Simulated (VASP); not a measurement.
# BePd (P4/mmm) in VASP: notebook

The runs below take BePd through single point, with r2SCAN.

All numbers are computed with VASP 6.6.1; they aren't measurements. Logs are shortened: lines on timing, memory, paths and dates and some standing lists are left out, and cuts for length are marked.

## (1) The cell of the first run

The structure is tetragonal, space group P4/mmm (No. 123). The conventional cell has a = 2.771 Å, b = 2.771 Å, c = 2.855 Å, α = 90.00°, β = 90.00°, γ = 90.00°. Be (site symmetry 4/mmm) has 8 Pd at 2.42 Å and 6 Be at 2.77 to 2.86 Å within 3.2 Å. Within 3.2 Å of Pd (site symmetry 4/mmm) lie 8 Be at 2.42 Å and 6 Pd at 2.77 to 2.86 Å.

## (2) Single point, r2SCAN (strain -0.015 along x and y, +0.015 along z)

POSCAR reads:

```
BePd
1.0
    2.7708050000      0.0000000000      0.0000000000
    0.0000000000      2.7708050000      0.0000000000
    0.0000000000      0.0000000000      2.8551950000
Be Pd
1 1
Direct
    0.0000000000      0.0000000000      0.0000000000
    0.5000000000      0.5000000000      0.5000000000
```

INCAR.step1 reads:

```
PREC     = Accurate       # precision mode
ENCUT    = 520            # plane-wave cutoff, eV
ISMEAR   = 0              # smearing method
SIGMA    = 0.15           # smearing width, eV
LREAL    = False          # projectors in reciprocal space
LASPH    = True           # aspherical terms in the spheres
NELM     = 60             # most SCF steps
NBANDS   = 13             # bands
GGA      = PE             # functional
ALGO     = Normal         # electronic algorithm
EDIFF    = 1E-4           # SCF threshold, eV
LWAVE    = True           # write WAVECAR
LCHARG   = False          # write CHGCAR
```

INCAR.step2 reads:

```
PREC     = Accurate       # precision mode
ENCUT    = 520            # plane-wave cutoff, eV
EDIFF    = 1E-6           # SCF threshold, eV
ISMEAR   = 0              # smearing method
SIGMA    = 0.15           # smearing width, eV
LREAL    = False          # projectors in reciprocal space
LASPH    = True           # aspherical terms in the spheres
NELM     = 60             # most SCF steps
ALGO     = Normal         # electronic algorithm
ISIF     = 2              # what is computed and relaxed
LWAVE    = False          # write WAVECAR
LCHARG   = False          # write CHGCAR
METAGGA  = R2SCAN         # meta-GGA
LMIXTAU  = True         
NBANDS   = 13             # bands
ISTART   = 1
```

KPOINTS reads:

```
Automatic mesh
0
Gamma
  16 16 16
```

Potentials or basis: VASP PAW PBE potentials, release 64 (Be, Pd).

The run is started by

```sh
cat potpaw_PBE.64/Be/POTCAR potpaw_PBE.64/Pd/POTCAR > POTCAR
cp INCAR.step1 INCAR
mpirun -np 1 vasp_std > vasp.out
cp INCAR.step2 INCAR
mpirun -np 1 vasp_std > vasp.out
```

OUTCAR:

```text
PREC = Accurate
   ENCUT = 520
   EDIFF = 1E-6
   ISMEAR = 0
   LREAL = False
   LASPH = True
   NELM = 60
   ISIF = 2
   METAGGA = R2SCAN
   ISTART = 1

 ion  position               nearest neighbor table
   1  0.000  0.000  0.000-   2 2.42   2 2.42   2 2.42   2 2.42   2 2.42   2 2.42   2 2.42   2 2.42

   2  0.500  0.500  0.500-   1 2.42   1 2.42   1 2.42   1 2.42   1 2.42   1 2.42   1 2.42   1 2.42

  LATTYP: Found a simple tetragonal cell.
 ALAT       =     2.7708050000
 C/A-ratio  =     1.0304568528

  Lattice vectors:

 A1 = (   2.7708050000,   0.0000000000,   0.0000000000)
 A2 = (   0.0000000000,   2.7708050000,   0.0000000000)
 A3 = (   0.0000000000,   0.0000000000,   2.8551950000)

Analysis of symmetry for initial positions (statically):
=====================================================================
 Subroutine PRICEL returns:
 Original cell was already a primitive cell.

 Routine SETGRP: Setting up the symmetry group for a
 simple tetragonal supercell.

 Subroutine GETGRP returns: Found 16 space group operations
 (whereof 16 operations were pure point group operations)
 out of a pool of 16 trial point group operations.

The static configuration has the point symmetry D_4h.

Analysis of symmetry for dynamics (positions and initial velocities):
=====================================================================
 Subroutine PRICEL returns:
 Original cell was already a primitive cell.

 Routine SETGRP: Setting up the symmetry group for a
 simple tetragonal supercell.

 Subroutine GETGRP returns: Found 16 space group operations
 (whereof 16 operations were pure point group operations)
 out of a pool of 16 trial point group operations.

The dynamic configuration has the point symmetry D_4h.

 Subroutine INISYM returns: Found 16 space group operations
 (whereof 16 operations are pure point group operations),
 and found     1 'primitive' translations

----------------------------------------------------------------------------------------

                                     Primitive cell

  volume of cell :      21.9204

  direct lattice vectors                    reciprocal lattice vectors
     2.770805000  0.000000000  0.000000000     0.360905946  0.000000000  0.000000000
     0.000000000  2.770805000  0.000000000     0.000000000  0.360905946  0.000000000
     0.000000000  0.000000000  2.855195000     0.000000000  0.000000000  0.350238775

  length of vectors
     2.770805000  2.770805000  2.855195000     0.360905946  0.360905946  0.350238775

  position of ions in fractional coordinates (direct lattice)
     0.000000000  0.000000000  0.000000000
     0.500000000  0.500000000  0.500000000

  ion indices of the primitive-cell ions
   primitive index   ion index
                 1           1
                 2           2

----------------------------------------------------------------------------------------

 KPOINTS: Automatic mesh

Automatic generation of k-mesh.
 Grid dimensions read from file:
 generate k-points for:   16   16   16

 Generating k-lattice:

  Cartesian coordinates                     Fractional coordinates (reciprocal lattice)
     0.022556622  0.000000000  0.000000000     0.062500000  0.000000000  0.000000000
     0.000000000  0.022556622  0.000000000     0.000000000  0.062500000  0.000000000
     0.000000000  0.000000000  0.021889923     0.000000000  0.000000000  0.062500000

  Length of vectors
     0.022556622  0.022556622  0.021889923

  Shift w.r.t. Gamma in fractional coordinates (k-lattice)
     0.000000000  0.000000000  0.000000000

 Subroutine IBZKPT returns following result:
 ===========================================

 Found    405 irreducible k-points:

 Following reciprocal coordinates:
            Coordinates               Weight
  0.000000  0.000000  0.000000      1.000000
  0.062500  0.000000  0.000000      4.000000
  0.125000  0.000000  0.000000      4.000000
  0.187500  0.000000  0.000000      4.000000
  0.250000  0.000000  0.000000      4.000000
  0.312500  0.000000  0.000000      4.000000
[... 16 lines left out ...]
  0.437500  0.125000  0.000000      8.000000
  0.500000  0.125000  0.000000      4.000000
 [... further k-points ...]
   k-points           NKPTS =    405   k-points in BZ     NKDIM =    405   number of bands    NBANDS=     13
   number of dos      NEDOS =    301   number of ions     NIONS =      2
   total plane-waves  NPLWV =  13824
   dimension x,y,z NGX =    24 NGY =   24 NGZ =   24
   dimension x,y,z NGXF=    48 NGYF=   48 NGZF=   48
   ions per type =               1   1
   NGX,Y,Z   is equivalent  to a cutoff of  14.40, 14.40, 13.97 a.u.
   NGXF,Y,Z  is equivalent  to a cutoff of  28.80, 28.80, 27.95 a.u.
 SYSTEM =  unknown system
   PREC   = accura    normal or accurate (medium, high low for compatibility)
   ISTART =      1    job   : 0-new  1-cont  2-samecut
   ICHARG =      0    charge: 1-file 2-atom 10-const
   ISPIN  =      1    spin polarized calculation?
   LNONCOLLINEAR =      F non collinear calculations
   LSORBIT =      F    spin-orbit coupling
   LASPH  =      T    aspherical Exc in radial PAW
   ENCUT  =  520.0 eV  38.22 Ry    6.18 a.u.   5.15  5.15  5.31*2*pi/ulx,y,z
   NELM   =     60;   NELMIN=  2; NELMDL=  0     # of ELM steps
   EDIFF  = 0.1E-05   stopping-criterion for ELM
   LREAL  =      F    real-space projection
   EDIFFG = 0.1E-04   stopping-criterion for IOM
   NSW    =      0    number of steps for IOM
   IBRION =     -1    ionic relax: 0-MD 1-quasi-New 2-CG
   NFREE  =      0    steps in history (QN), initial steepest desc. (CG)
   ISIF   =      2    stress and relaxation
   ISYM   =      2    0-nonsym 1-usesym 2-fastsym
   POTIM  = 0.5000    time-step for ionic-motion
   TEBEG  =    0.0;   TEEND  =   0.0 temperature during run
   PSTRESS=    0.0 pullay stress
   NELECT =      12.0000    total number of electrons
   NUPDOWN=      -1.0000    fix difference up-down
   EMIN   =  10.00;   EMAX   =-10.00  energy-range for DOS
   EFERMI =   0.00;   METHOD = LEGACY
   ISMEAR =     0;   SIGMA  =   0.15  broadening in eV -4-tet -1-fermi 0-gaus
   EFERMI_NEDOS =   21; number of points for ismear=-14 and -15
   IALGO  =     38    algorithm
   IMIX   =      4    mixing-type and parameters
     AMIX     =   0.40;   BMIX     =  1.00
     AMIX_MAG =   1.60;   BMIX_MAG =  1.00
  volume/ion in A,a.u.               =      10.96        73.96
  Fermi-wavevector in a.u.,A,eV,Ry     =   1.339222  2.530763 24.402272  1.793516
  Thomas-Fermi vector in A             =   2.467631
   LORBIT       =      0    0 simple, 1 ext, 2 COOP (PROOUT), +10 PAW based schemes
   METAGGA = R2SCAN    functional components
   LHFCALC =     F    Hartree Fock is set to
   AEXX    =    0.0000 exact exchange contribution
   IVDW    =     0    specifies the selected vdW correction
   LEPSILON=     F    determine dielectric tensor
   LRPA    =     F    only Hartree local field effects (RPA)
 non-spin polarized calculation
 Gauss-broadening in eV      SIGMA  =   0.15
  energy-cutoff  :      520.00
  volume of cell :       21.92
 maximum number of plane-waves:       608
 NGX is ok and might be reduce to    24
   NGX = 11   NGY = 11   NGZ = 11

 number of electron      12.0000001 magnetization

 Free energy of the ion-electron system (eV)
  ---------------------------------------------------
  ext. energy  EPLUGINS =         0.00000000
  ---------------------------------------------------
  free energy    TOTEN  =       -28.45902253 eV

  energy without entropy =      -28.45139832  energy(sigma->0) =      -28.45521042

 E-fermi :  10.0535     XC(G=0): -13.5456

 val. band max:       10.0358617259   @ k =   0.5000   0.3750   0.1250
 cond. band min:      10.0594212178   @ k =   0.5000   0.2500   0.0000
 fundamental gap:      0.0235594919
 Fermi energy:        10.0534917981

 k-point     1 :       0.0000    0.0000    0.0000
  band No.  band energies     occupation
      1      -0.3129      2.00000
      2       4.0598      2.00000
      3       4.1453      2.00000
      4       7.5129      2.00000
      5       7.5129      2.00000
      6       7.6421      2.00000
      7      15.3332      0.00000
      8      16.2956      0.00000
      9      16.2956      0.00000
     10      24.7155      0.00000
     11      25.1099      0.00000
     12      28.3891      0.00000
     13      31.0050      0.00000

 k-point     2 :       0.0625    0.0000    0.0000
  band No.  band energies     occupation
      1      -0.2303      2.00000
      2       4.0967      2.00000
      3       4.1746      2.00000
      4       7.4214      2.00000
      5       7.5192      2.00000
      6       7.5623      2.00000
      7      15.4994      0.00000
      8      15.9404      0.00000
      9      16.4470      0.00000
     10      24.6351      0.00000
     11      25.3912      0.00000
     12      28.4648      0.00000
     13      31.0072      0.00000

 k-point     3 :       0.1250    0.0000    0.0000
  band No.  band energies     occupation
      1       0.0115      2.00000
      2       4.1813      2.00000
      3       4.2799      2.00000
      4       7.1756      2.00000
      5       7.3457      2.00000
      6       7.5372      2.00000
      7      15.0517      0.00000
      8      15.9701      0.00000
      9      16.8793      0.00000
     10      24.3078      0.00000
     11      26.0337      0.00000
     12      28.7979      0.00000
     13      31.0190      0.00000

 k-point     4 :       0.1875    0.0000    0.0000
  band No.  band energies     occupation
      1       0.3948      2.00000
      2       4.2806      2.00000
      3       4.4685      2.00000
      4       6.8414      2.00000
      5       7.0460      2.00000
      6       7.5642      2.00000
      7      13.9295      0.00000
      8      16.6807      0.00000
      9      17.5390      0.00000
     10      23.8077      0.00000
     11      26.4771      0.00000
     12      29.4813      0.00000
     13      31.0601      0.00000

 k-point     5 :       0.2500    0.0000    0.0000
  band No.  band energies     occupation
      1       0.8892      2.00000
      2       4.3919      2.00000
      3       4.6966      2.00000
      4       6.4867      2.00000
      5       6.7230      2.00000
      6       7.5962      2.00000
      7      12.7849      0.00000
      8      17.5633      0.00000
      9      18.3650      0.00000
     10      23.2346      0.00000
     11      26.6177      0.00000
     12      29.9493      0.00000
     13      29.9621      0.00000
[... 257 lines left out ...]
 k-point    22 :       0.3750    0.1250    0.0000
  band No.  band energies     occupation
      1       2.3140      2.00000
      2       4.6666      2.00000
      3       4.8697      2.00000
      4       5.9884      2.00000
      5       6.4061      2.00000
      6       7.4212      2.00000
      7      11.0557      0.00000
      8      18.6672      0.00000
      9      19.7001      0.00000
     10      23.0599      0.00000
     11      25.3477      0.00000
     12      27.1378      0.00000
     13      27.9026      0.00000

 k-point    23 :       0.4375    0.1250    0.0000
  band No.  band energies     occupation
      1       2.7908      2.00000
      2       4.4971      2.00000
      3       4.8909      2.00000
      4       5.8350      2.00000
      5       6.5735      2.00000
      6       7.4467      2.00000
      7      10.4307      0.00038
      8      19.2761      0.00000
      9      20.4239      0.00000
     10      22.9665      0.00000
     11      24.3730      0.00000
     12      26.1301      0.00000
     13      27.7469      0.00000

 k-point    24 :       0.5000    0.1250    0.0000
  band No.  band energies     occupation
      1       3.0032      2.00000
      2       4.3768      2.00000
      3       4.9097      2.00000
      4       5.7824      2.00000
      5       6.6556      2.00000
      6       7.4557      2.00000
      7      10.2010      0.16445
      8      19.5211      0.00000
      9      20.7311      0.00000
     10      23.0484      0.00000
     11      23.8788      0.00000
     12      25.7287      0.00000
     13      27.7009      0.00000

 [... further k-points ...]
[... 5 lines left out ...]
  --------------------------------------------------------------------------------------
  -------------------------------------------------------------------------------------
  Total        0.4942894      0.4942894      0.4599426      0.0000000     -0.0000000      0.0000000
  in kB       36.1280231     36.1280231     33.6175855      0.0000000     -0.0000000      0.0000000
  external PRESSURE =      35.2912106 kB  Pullay stress =       0.0000000 kB

 VOLUME and BASIS-vectors are now :
 -----------------------------------------------------------------------------
  energy-cutoff  :      520.00
  volume of cell :       21.92
      direct lattice vectors                 reciprocal lattice vectors
     2.770805000  0.000000000  0.000000000     0.360905946  0.000000000  0.000000000
     0.000000000  2.770805000  0.000000000     0.000000000  0.360905946  0.000000000
     0.000000000  0.000000000  2.855195000     0.000000000  0.000000000  0.350238775

 POSITION                                       TOTAL-FORCE (eV/Angst)
 -----------------------------------------------------------------------------------
      0.00000      0.00000      0.00000         0.000000      0.000000      0.000000
      1.38540      1.38540      1.42760         0.000000      0.000000      0.000000
 -----------------------------------------------------------------------------------
    total drift:                                0.000000     -0.000000     -0.000000

  FREE ENERGIE OF THE ION-ELECTRON SYSTEM (eV)
  ---------------------------------------------------
  free  energy   TOTEN  =       -28.4590225301 eV

  energy  without entropy=      -28.4513983176  energy(sigma->0) =      -28.45521042
```

Wall time 7.3 min (1 thread of Oxide Virtual Turin-like, shared host); peak memory 0.21 GiB.

Results:

```yaml
Free_energy: -28.4590 eV
Pressure: 3.5 GPa
Band_gap_on_the_k_mesh: zero (bands 6 and 7 overlap by 6.65 eV)
```

Levels at points of the mesh, in eV from the Fermi level:
| k point | band 4 | band 5 | band 6 | band 7 | band 8 | band 9 |
| --- | --- | --- | --- | --- | --- | --- |
| (0.00, 0.00, 0.00) | -2.54 | -2.54 | -2.41 | 5.28 | 6.24 | 6.24 |
| (0.50, 0.00, 0.00) | -4.36 | -4.06 | -2.37 | 0.18 | 10.91 | 11.42 |
| (0.50, 0.50, 0.00) | -3.73 | -1.86 | -1.86 | -1.25 | 6.22 | 6.65 |
| (0.00, 0.00, 0.50) | -4.01 | -4.01 | -2.29 | -0.31 | 11.27 | 11.27 |
| (0.50, 0.00, 0.50) | -3.45 | -2.13 | -1.98 | -1.43 | 5.78 | 6.34 |
| (0.50, 0.50, 0.50) | -1.38 | -1.19 | 5.22 | 5.96 | 6.00 | 6.00 |

Caveat: the cell differs from its parent crystal (strain -0.015 along x and y, +0.015 along z); the cell stands under pressure; the PAW data sets were made with another functional, which shifts forces and pressure a little.

[end of part 1 of 3]

The gap in the log of VASP goes by the Fermi energy; the results here count the filled bands.